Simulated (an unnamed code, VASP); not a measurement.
# MoSe2: VASP beside the unnamed code, part 2 of 2

Wanted: the spread between two codes on one cell, functional and k mesh. The cell is taken from a series of runs on this material, whose earlier steps may have relaxed, scaled, displaced or heated it; both programs get it as it stands.

VASP 6.6.1 and the unnamed code.

So far: The starting structure; VASP: zone-centre phonons, PBE.

## (2) VASP: zone-centre phonons, PBE (continued)

Level of this step: PBE, no spin polarisation; plane waves and PAW (Mo_sv, Se) (VASP).

Numbers of over 12 decimals in the logs are rounded to 6 here.

Parts of OUTCAR (step 2):

```text
ion  position               nearest neighbor table
   1  0.333  0.667  0.250-   4 2.54   6 2.54   4 2.54   6 2.54   4 2.54   6 2.54
   2  0.667  0.333  0.750-   3 2.54   5 2.54   3 2.54   5 2.54   3 2.54   5 2.54
   3  0.333  0.667  0.638-   2 2.54   2 2.54   2 2.54
   4  0.667  0.333  0.138-   1 2.54   1 2.54   1 2.54
   5  0.333  0.667  0.862-   2 2.54   2 2.54   2 2.54
   6  0.667  0.333  0.362-   1 2.54   1 2.54   1 2.54

  LATTYP: Found a hexagonal cell.
 ALAT       =     3.3200425569
 C/A-ratio  =     4.4888367064

 Subroutine GETGRP returns: Found 24 space group operations
 (whereof 12 operations were pure point group operations)

The static configuration has the point symmetry D_3d.
 The point group associated with its full space group is D_6h.

 Found     24 irreducible k-points:

   k-points           NKPTS =     24   k-points in BZ     NKDIM =     24   number of bands    NBANDS=     32

   dimension x,y,z NGX =    24 NGY =   24 NGZ =  112
   dimension x,y,z NGXF=    48 NGYF=   48 NGZF=  224

   ENCUT  =  500.0 eV  36.75 Ry    6.06 a.u.   6.05  6.05 27.17*2*pi/ulx,y,z

   NELECT =      52.0000    total number of electrons

 k-points in reciprocal lattice and weights: Automatic mesh
   0.00000000  0.00000000  0.00000000       0.006
   0.11111111  0.00000000  0.00000000       0.037
   0.22222222 -0.00000000  0.00000000       0.037
   0.33333333  0.00000000  0.00000000       0.037
   0.44444444 -0.00000000  0.00000000       0.037
   0.11111111  0.11111111  0.00000000       0.037
   0.22222222  0.11111111  0.00000000       0.074
   0.33333333  0.11111111  0.00000000       0.074
   0.44444444  0.11111111  0.00000000       0.037
[...]
0.33333333  0.22222222  0.50000000       0.074
   0.33333333  0.33333333  0.50000000       0.012

 average (electrostatic) potential at core
       1 -77.2393       2 -77.2393       3 -53.7210       4 -53.7210       5 -53.7210
       6 -53.7210

  Total        0.2006796      0.2006796      0.2684806     -0.0000000      0.0000000      0.0000000
  in kB        2.2600520      2.2600520      3.0236262     -0.0000000      0.0000000      0.0000000
  external PRESSURE =       2.5145767 kB  Pullay stress =       0.0000000 kB

  energy-cutoff  :      500.00
  volume of cell :      142.26
      direct lattice vectors                 reciprocal lattice vectors
     3.320042557  0.000000000  0.000000000     0.301200958  0.173898454  0.000000000
    -1.660021278  2.875241196  0.000000000     0.000000000  0.347796909  0.000000000
     0.000000000  0.000000000 14.903128896     0.000000000  0.000000000  0.067100003

 POSITION                                       TOTAL-FORCE (eV/Angst)
[...]
1.66002      0.95841     11.17735        -0.000000      0.000000      0.000000
     -0.00000      1.91683      9.50851         0.000000      0.000000     -0.036299
      1.66002      0.95841      2.05694        -0.000000     -0.000000     -0.036299
     -0.00000      1.91683     12.84619        -0.000000      0.000000      0.036299
      1.66002      0.95841      5.39462        -0.000000      0.000000      0.036299
 -----------------------------------------------------------------------------------
    total drift:                               -0.000000      0.000000     -0.000000

 Eigenvectors and eigenvalues of the dynamical matrix
 ----------------------------------------------------

   1 f  =   10.323343 THz    64.863476 2PiTHz  344.349652 cm-1    42.693896 meV
             X         Y         Z           dx          dy          dz
     -0.000000  1.916827  3.725782     0.000000   -0.000000   -0.557898
      1.660021  0.958414 11.177347    -0.000000   -0.000000    0.557898
     -0.000000  1.916827  9.508506     0.000000    0.000000   -0.307205
      1.660021  0.958414  2.056941    -0.000000    0.000000    0.307205
     -0.000000  1.916827 12.846188     0.000000    0.000000   -0.307205
      1.660021  0.958414  5.394623    -0.000000    0.000000    0.307205

   2 f  =   10.297279 THz    64.699711 2PiTHz  343.480248 cm-1    42.586104 meV
             X         Y         Z           dx          dy          dz
     -0.000000  1.916827  3.725782    -0.000000    0.000000    0.557891
      1.660021  0.958414 11.177347    -0.000000   -0.000000    0.557891
     -0.000000  1.916827  9.508506     0.000000    0.000000   -0.307211
      1.660021  0.958414  2.056941     0.000000   -0.000000   -0.307211
     -0.000000  1.916827 12.846188     0.000000    0.000000   -0.307211
      1.660021  0.958414  5.394623     0.000000   -0.000000   -0.307211

   3 f  =    8.319282 THz    52.271590 2PiTHz  277.501375 cm-1    34.405770 meV
             X         Y         Z           dx          dy          dz
     -0.000000  1.916827  3.725782     0.464334   -0.309503    0.000000
      1.660021  0.958414 11.177347    -0.464334    0.309503   -0.000000
     -0.000000  1.916827  9.508506     0.255523   -0.170320   -0.000000
      1.660021  0.958414  2.056941    -0.255523    0.170320    0.000000
     -0.000000  1.916827 12.846188     0.255523   -0.170320    0.000000
      1.660021  0.958414  5.394623    -0.255523    0.170320   -0.000000

   4 f  =    8.319282 THz    52.271590 2PiTHz  277.501375 cm-1    34.405770 meV
             X         Y         Z           dx          dy          dz
     -0.000000  1.916827  3.725782    -0.309503   -0.464334   -0.000000
      1.660021  0.958414 11.177347     0.309503    0.464334   -0.000000
     -0.000000  1.916827  9.508506    -0.170320   -0.255523   -0.000000
      1.660021  0.958414  2.056941     0.170320    0.255523   -0.000000
     -0.000000  1.916827 12.846188    -0.170320   -0.255523    0.000000
      1.660021  0.958414  5.394623     0.170320    0.255523    0.000000

   5 f  =    8.317506 THz    52.260430 2PiTHz  277.442131 cm-1    34.398425 meV
             X         Y         Z           dx          dy          dz
     -0.000000  1.916827  3.725782     0.464200   -0.309412    0.000000
      1.660021  0.958414 11.177347     0.464200   -0.309412    0.000000
     -0.000000  1.916827  9.508506    -0.255646    0.170401    0.000000
      1.660021  0.958414  2.056941    -0.255646    0.170401    0.000000
     -0.000000  1.916827 12.846188    -0.255646    0.170401    0.000000
      1.660021  0.958414  5.394623    -0.255646    0.170401   -0.000000

   6 f  =    8.317506 THz    52.260430 2PiTHz  277.442131 cm-1    34.398425 meV
             X         Y         Z           dx          dy          dz
     -0.000000  1.916827  3.725782     0.309412    0.464200    0.000000
      1.660021  0.958414 11.177347     0.309412    0.464200   -0.000000
     -0.000000  1.916827  9.508506    -0.170401   -0.255646   -0.000000
      1.660021  0.958414  2.056941    -0.170401   -0.255646    0.000000
     -0.000000  1.916827 12.846188    -0.170401   -0.255646    0.000000
      1.660021  0.958414  5.394623    -0.170401   -0.255646   -0.000000

   7 f  =    7.089294 THz    44.543348 2PiTHz  236.473394 cm-1    29.318951 meV
             X         Y         Z           dx          dy          dz
     -0.000000  1.916827  3.725782     0.000000   -0.000000    0.000000
      1.660021  0.958414 11.177347     0.000000    0.000000   -0.000000
     -0.000000  1.916827  9.508506    -0.000000   -0.000000    0.500000
      1.660021  0.958414  2.056941    -0.000000    0.000000   -0.500000
     -0.000000  1.916827 12.846188    -0.000000    0.000000   -0.500000
      1.660021  0.958414  5.394623     0.000000   -0.000000    0.500000

   8 f  =    7.059879 THz    44.358527 2PiTHz  235.492211 cm-1    29.197300 meV
             X         Y         Z           dx          dy          dz
     -0.000000  1.916827  3.725782     0.000000   -0.000000   -0.000000
      1.660021  0.958414 11.177347    -0.000000   -0.000000   -0.000000
     -0.000000  1.916827  9.508506     0.000000    0.000000   -0.500000
      1.660021  0.958414  2.056941    -0.000000    0.000000   -0.500000
     -0.000000  1.916827 12.846188     0.000000   -0.000000    0.500000
      1.660021  0.958414  5.394623     0.000000   -0.000000    0.500000

   9 f  =    4.871993 THz    30.611637 2PiTHz  162.512206 cm-1    20.148937 meV
             X         Y         Z           dx          dy          dz
     -0.000000  1.916827  3.725782    -0.000000   -0.000000   -0.000000
      1.660021  0.958414 11.177347     0.000000   -0.000000   -0.000000
     -0.000000  1.916827  9.508506    -0.416045    0.277320   -0.000000
      1.660021  0.958414  2.056941    -0.416045    0.277320   -0.000000
     -0.000000  1.916827 12.846188     0.416045   -0.277320   -0.000000
      1.660021  0.958414  5.394623     0.416045   -0.277320   -0.000000

  10 f  =    4.871993 THz    30.611637 2PiTHz  162.512206 cm-1    20.148937 meV
             X         Y         Z           dx          dy          dz
     -0.000000  1.916827  3.725782    -0.000000    0.000000    0.000000
      1.660021  0.958414 11.177347     0.000000    0.000000    0.000000
     -0.000000  1.916827  9.508506     0.277320    0.416045    0.000000
      1.660021  0.958414  2.056941     0.277320    0.416045    0.000000
     -0.000000  1.916827 12.846188    -0.277320   -0.416045   -0.000000
      1.660021  0.958414  5.394623    -0.277320   -0.416045    0.000000

  11 f  =    4.868541 THz    30.589947 2PiTHz  162.397057 cm-1    20.134660 meV
             X         Y         Z           dx          dy          dz
     -0.000000  1.916827  3.725782     0.000000   -0.000000   -0.000000
      1.660021  0.958414 11.177347    -0.000000   -0.000000    0.000000
     -0.000000  1.916827  9.508506     0.416045   -0.277320    0.000000
      1.660021  0.958414  2.056941    -0.416045    0.277320    0.000000
     -0.000000  1.916827 12.846188    -0.416045    0.277320    0.000000
      1.660021  0.958414  5.394623     0.416045   -0.277320   -0.000000

  12 f  =    4.868541 THz    30.589947 2PiTHz  162.397057 cm-1    20.134660 meV
             X         Y         Z           dx          dy          dz
     -0.000000  1.916827  3.725782     0.000000    0.000000    0.000000
      1.660021  0.958414 11.177347    -0.000000   -0.000000   -0.000000
     -0.000000  1.916827  9.508506    -0.277320   -0.416045   -0.000000
      1.660021  0.958414  2.056941     0.277320    0.416045    0.000000
     -0.000000  1.916827 12.846188     0.277320    0.416045    0.000000
      1.660021  0.958414  5.394623    -0.277320   -0.416045    0.000000

  13 f  =    0.340916 THz     2.142038 2PiTHz   11.371733 cm-1     1.409915 meV
             X         Y         Z           dx          dy          dz
     -0.000000  1.916827  3.725782    -0.000000    0.000000    0.434454
      1.660021  0.958414 11.177347     0.000000    0.000000   -0.434454
     -0.000000  1.916827  9.508506     0.000000    0.000000   -0.394493
      1.660021  0.958414  2.056941    -0.000000    0.000000    0.394493
     -0.000000  1.916827 12.846188     0.000000    0.000000   -0.394493
      1.660021  0.958414  5.394623    -0.000000    0.000000    0.394493
    [... 43 further lines ...]
     -0.000000  1.916827 12.846188    -0.000000    0.000000   -0.394489
      1.660021  0.958414  5.394623    -0.000000    0.000000   -0.394489

 ELASTIC MODULI CONTR FROM IONIC RELAXATION (kBar)
 Direction    XX          YY          ZZ          XY          YZ          ZX
 --------------------------------------------------------------------------------
 XX        -341.2522   -143.5692   -697.7833      0.0000     -0.0000      0.0000
 YY        -143.5692   -341.2522   -697.7833      0.0000     -0.0000     -0.0000
 ZZ        -697.7833   -697.7833  -2008.5810      0.0000     -0.0000      0.0000
 XY           0.0000      0.0000      0.0000    -98.8415     -0.0000      0.0000
 YZ          -0.0000     -0.0000     -0.0000      0.0000   -999.5324      0.0000
 ZX          -0.0000      0.0000      0.0000      0.0000      0.0000   -845.3010
 --------------------------------------------------------------------------------
```

## (3) the unnamed code: zone-centre phonons, PBE

The unnamed code runs on its PAW soft_1 files.

The same cell, functional and mesh now go to the unnamed code, which takes its cutoff from its data sets.

Contents of input.yaml:

```yaml
crystal:
  lattice:
    - [3.3200425569, 0.0, 0.0]
    - [-1.6600212785, 2.8752411959, 0.0]
    - [0.0, 0.0, 14.9031288963]
  atoms:
    - { symbol: Mo, position: [0.3333333333, 0.6666666667, 0.25] }
    - { symbol: Mo, position: [0.6666666667, 0.3333333333, 0.75] }
    - { symbol: Se, position: [0.3333333333, 0.6666666667, 0.6380207575] }
    - { symbol: Se, position: [0.6666666667, 0.3333333333, 0.1380207575] }
    - { symbol: Se, position: [0.3333333333, 0.6666666667, 0.8619792425] }
    - { symbol: Se, position: [0.6666666667, 0.3333333333, 0.3619792425] }
kpoints:
  mp_grid: { grid: [9, 9, 2] }
hamiltonian:
  xc: pbe
  pseudopotentials: { kind: paw, paw: { folder: soft_1 } }
scf:
  occupations: { method: fixed }
output:
  eigenvalues: true
phonons:
  method: dfpt
```

The run is started by

```sh
dft run input.yaml --threads 4 --pin off --max-ram 15360MiB --backend cpu --events-out ev --progress --plain --runs-dir out
```

What it wrote:

```text
Engine: dft, aarch64-unknown-linux-gnu
Pseudopotentials: kind: paw
Pseudopotential: Mo, paw, valence charge 14, recommended cutoff 420 eV (normal), soft_1/Mo.paw
Pseudopotential: Se, paw, valence charge 16, recommended cutoff 420 eV (normal), soft_1/Se.paw
Functional definition: PBE
  parameter kappa = 0.804
  parameter beta = 0.066725
  exchange = pbe_x(kappa = kappa, mu = beta*pi^2/3)
  correlation = pbe_c(beta = beta)
Crystal: 6 atoms, lattice volume = 142.264 Å³
Basis set: ecut = 420 eV, 2821 PW (Γ), exchange–correlation on 48×48×200 points (8 copies of the dense FFT grid, shifted against one another)
Bands: 56, of which v1, the nominal top of the filled ones, is band 46 counted from 1 (45 counted from 0)
Symmetry: 24 space group operations
k-points: 50 of 162 (irreducible under 2 space group operations, time reversal used)
Non-local potential: Mo, projectors of the file, l = 0: 3, l = 1: 2, l = 2: 2, l = 3: 1
Non-local potential: Se, projectors of the file, l = 0: 2, l = 1: 2, l = 2: 3, l = 3: 1
PAW form: soft (Blöchl's): semilocal exchange-correlation on the pseudo side does not see the compensation charge
PAW one-centre angular grid: Mo, 590 points (default); XC on 64 Gauss nodes
PAW one-centre angular grid: Se, 590 points (default); XC on 64 Gauss nodes
Initial density: superposition of atomic densities (chi_scale 0.1, normalization cell, long waves kept (reshape's long-wave potential 0.16 eV rms))
Initial wavefunctions: pseudopotential atomic-orbital guess
Functional: x = pbe(κ = 0.804, μ = 0.219515), c = pbe(β = 0.066725)
SCF iter   1: F=—  HF=-31793.947415 eV  |F-HF|=—  |Δ(HF+E_count)|=         —  Δρ=3.85e-2  dr2=5.36e0  ethr=3.10e-3  ⟨swp⟩=5.0  Hψ=8733  notcnv=0  defer=349
preconditioner: auto → Resta (q_TF=auto, 2.537 Å⁻¹)  ε∞=5.8  [insulator: Δε(μ)=1.046 eV  Ē_g=8.557 eV  n_scr=54 (ndim 8)  ℏωp=18.7 eV  f_vac=0.169  ε∞_Penn≈5.8]
SCF iter   2: F=—  HF=-31792.969769 eV  |F-HF|=—  |Δ(HF+E_count)|=   9.78e-1  Δρ=2.37e-2  dr2=1.42e0  ethr=3.10e-3  ⟨swp⟩=2.0  Hψ=3886  notcnv=0  defer=240
SCF iter   3: F=—  HF=-31792.656004 eV  |F-HF|=—  |Δ(HF+E_count)|=   3.14e-1  Δρ=1.27e-2  dr2=7.00e-1  ethr=1.54e-3  ⟨swp⟩=2.5  Hψ=4157  notcnv=0  defer=227
SCF iter   4: F=—  HF=-31792.571809 eV  |F-HF|=—  |Δ(HF+E_count)|=   8.42e-2  Δρ=3.43e-3  dr2=2.68e-2  ethr=7.61e-4  ⟨swp⟩=2.0  Hψ=3289  notcnv=0  defer=374
SCF iter   5: F=—  HF=-31792.573469 eV  |F-HF|=—  |Δ(HF+E_count)|=   1.66e-3  Δρ=8.72e-4  dr2=4.07e-3  ethr=2.92e-5  ⟨swp⟩=2.1  Hψ=3853  notcnv=0  defer=396
SCF iter   6: F=—  HF=-31792.575213 eV  |F-HF|=—  |Δ(HF+E_count)|=   1.74e-3  Δρ=3.00e-4  dr2=2.06e-4  ethr=4.42e-6  ⟨swp⟩=2.2  Hψ=3709  notcnv=0  defer=398
SCF iter   7: F=—  HF=-31792.575369 eV  |F-HF|=—  |Δ(HF+E_count)|=   1.56e-4  Δρ=1.24e-4  dr2=3.10e-5  ethr=2.24e-7  ⟨swp⟩=2.1  Hψ=4955  notcnv=0  defer=291
SCF iter   8: F=—  HF=-31792.575404 eV  |F-HF|=—  |Δ(HF+E_count)|=   3.53e-5  Δρ=7.37e-5  dr2=8.15e-6  ethr=3.37e-8  ⟨swp⟩=2.0  Hψ=4903  notcnv=0  defer=100
SCF iter   9: F=—  HF=-31792.575422 eV  |F-HF|=—  |Δ(HF+E_count)|=   1.78e-5  Δρ=1.53e-5  dr2=3.21e-7  ethr=8.86e-9  ⟨swp⟩=2.5  Hψ=3734  notcnv=0  defer=100
SCF iter  10: F=—  HF=-31792.575423 eV  |F-HF|=—  |Δ(HF+E_count)|=   8.58e-7  Δρ=3.54e-6  dr2=1.74e-8  ethr=3.49e-10  ⟨swp⟩=3.3  Hψ=5597  notcnv=0  defer=100
SCF iter  11: F=—  HF=-31792.575423 eV  |F-HF|=—  |Δ(HF+E_count)|=   5.42e-8  Δρ=1.00e-6  dr2=9.13e-10  ethr=1.89e-11  ⟨swp⟩=2.4  Hψ=3758  notcnv=0  defer=100
SCF iter  12: F=—  HF=-31792.575423 eV  |F-HF|=—  |Δ(HF+E_count)|=   1.96e-9  Δρ=3.60e-7  dr2=3.33e-10  ethr=1.00e-12  ⟨swp⟩=15.2  Hψ=17254  notcnv=0
SCF iter  13: F=—  HF=-31792.575423 eV  |F-HF|=—  |Δ(HF+E_count)|=  2.00e-10  Δρ=1.76e-7  dr2=1.03e-10  ethr=1.00e-12  ⟨swp⟩=2.0  Hψ=3392  notcnv=0
SCF iter  14: F=-31792.575423 eV  HF=-31792.575423 eV  |F-HF|=1.46e-11  |Δ(HF+E_count)|=  1.82e-11  Δρ=4.42e-8  dr2=4.45e-12  ethr=1.00e-12  ⟨swp⟩=6.0  Hψ=11325  notcnv=0
SCF 1 converged in 14 iterations: F = -31792.575423 eV  dr2 = 4.45e-12
  greatest PAW one-centre occupation: 1.000 electrons in one spin orbital (limit 2), on the Se atom at site 4 (counted from 0), in its partial waves of l = 2
DFPT response loops at Γ: preconditioner auto → none (the input reference at scf.mixing.eps_inf says where Resta's filter doesn't serve); β = 0.50; Broyden in place of MSR1
SCF converged after 14 iterations
Free energy (F): -31792.575423 eV
Harris-Foulkes:  -31792.575423 eV  (|F-HF|=1.46e-11)
Internal energy: -31792.575423 eV  (E = F + TS)
E sigma→0 (E₀):  -31792.575423 eV
Fermi energy:    9.194281 eV
--- Per-component energies (eV) ---
  E_band       = -1889.731756
  E_kinetic    = 1285.932340
  E_local      = -15966.792058  (includes V_loc(G=0)·N_el)
  E_nonlocal   = -1119.686890
  E_hartree    = 7891.817052
  E_xc         = -693.091719
  E_vxc        = -801.276815  (∫ρ·V_xc dr)
  E_paw        = -14943.843496  (= ΣΔE_a)
  E_vpaw       = -1071.540905  (= ΣTr[D̂ρ^β])
  E_aug_tail   = -0.001405  (compensation charges beyond the density's cutoff)
  E_ewald      = -8246.909247
  E_smearing   = -0.000000  (= −TS)
  E_closure    = 0.000000  (closes the sum)
  Σ components = -31792.575423   (vs F -31792.575423, Δ=0.00e0)
--- Band table (eV; the first three rows and the last of 50) ---
  k-point 0: bands = [... 42 lower, 8.0219, 8.0219, 8.6921, 9.1864, 11.9932, 11.9932, 12.0024, 12.0024, ... 6 higher]
  k-point 1: bands = [... 42 lower, 8.0194, 8.0194, 9.0131, 9.0131, 11.9975, 11.9975, 11.9975, 11.9975, ... 6 higher]
  k-point 2: bands = [... 42 lower, 8.0756, 8.4281, 8.6817, 9.0455, 11.5247, 11.5773, 11.6575, 11.7384, ... 6 higher]
  k-point 49: bands = [... 42 lower, 7.7666, 7.7666, 8.6145, 8.6145, 10.9247, 10.9247, 11.3718, 11.3718, ... 6 higher]
--- Phonons (Γ-DFPT): 4 representative perturbations + reference, on 50 of 162 k-points (Σ response iterations 14) ---
  k mesh reduced under 2 symmetry operations, with k and −k counted as one. Each operation leaves every solved perturbation unchanged. A smaller set is not used because it would not reduce the number of displacements times k-points to solve
  ASR residual: 5.309e-5 → 0.000e0 eV/Å²; symmetrization residual: 5.391e-5 eV/Å²
  ASR residual per site (eV/Å²): 3.85e-5 3.85e-5 5.31e-5 5.31e-5 5.31e-5 5.31e-5
  Γ frequencies (cm⁻¹): 0.00 0.00 0.00 6.08 6.08 9.24 162.18 162.18 162.25 162.25 234.78 234.84 277.05 277.05 277.08 277.08 342.30 343.16
  non-analytic LO–TO correction: not included (Born effective charges unavailable; polar crystals: no LO–TO splitting at Γ)
```

It took 48 s on 4 threads of Arm Neoverse V2, shared host; peak memory 1.5 GiB.

## (4) Comparison

Known differences besides the potentials themselves: fixed occupations in the unnamed code, narrow Gaussian smearing in VASP; the data sets hold 92 valence electrons in the unnamed code (on its PAW soft_1 files) and 52 in VASP; the cutoff is 420 eV in the unnamed code and 500 eV in VASP. Total energies have different zeros and are not compared.

Compared:

| quantity | unnamed code | VASP | difference |
| --- | --- | --- | --- |
| optical mode 1 to 2 (cm⁻¹) | 6.1 | 7.1 | -1.0 |
| optical mode 3 (cm⁻¹) | 9.2 | 11.4 | -2.1 |
| optical mode 4 to 7 (cm⁻¹) | 162.2 | 162.4 | -0.13 % |
| optical mode 8 (cm⁻¹) | 234.8 | 235.5 | -0.30 % |
| optical mode 9 (cm⁻¹) | 234.8 | 236.5 | -0.69 % |
| optical mode 10 to 13 (cm⁻¹) | 277.1 | 277.4 | -0.14 % |
| optical mode 14 (cm⁻¹) | 342.3 | 343.5 | -0.34 % |
| optical mode 15 (cm⁻¹) | 343.2 | 344.3 | -0.35 % |

Modes are paired by rising frequency, not by their patterns, so a pair may set unlike modes beside each other; they are those without the splitting of longitudinal modes.

## (5) Summary of results

* r.m.s. difference of the optical zone-centre modes, each program's sorted by frequency (zone-centre phonons, PBE): 0.94 cm⁻¹
* difference in optical mode 9 (zone-centre phonons, PBE): -0.7 %

In words: The r.m.s. difference of the optical zone-centre modes, each program's sorted by frequency is 0.94 cm⁻¹ (zone-centre phonons, PBE). The data sets hold unlike numbers of valence electrons (92 in the unnamed code and 52 in VASP), so part of the differences may come from the potentials. Among the rows given in per cent, the largest difference of the zone-centre phonons, PBE pair is in optical mode 9, -0.7 %. How closely two codes agree says nothing of how well the functional describes the real material.

[Lines on the potential files, build, host, timing and source positions are cut from VASP's logs without a mark.]

[Logs are printed without paths, hosts, clocks, repeated set-up lines and the standing remarks that a program may print on its own settings, such as how far it seeks lower states.]

[Hosts, paths, dates, database ids (printed as entryN), source tags and the programs' standing remarks are cut or masked in the printed files.]

[VASP runs that did not converge can be left out without a line of their own.]
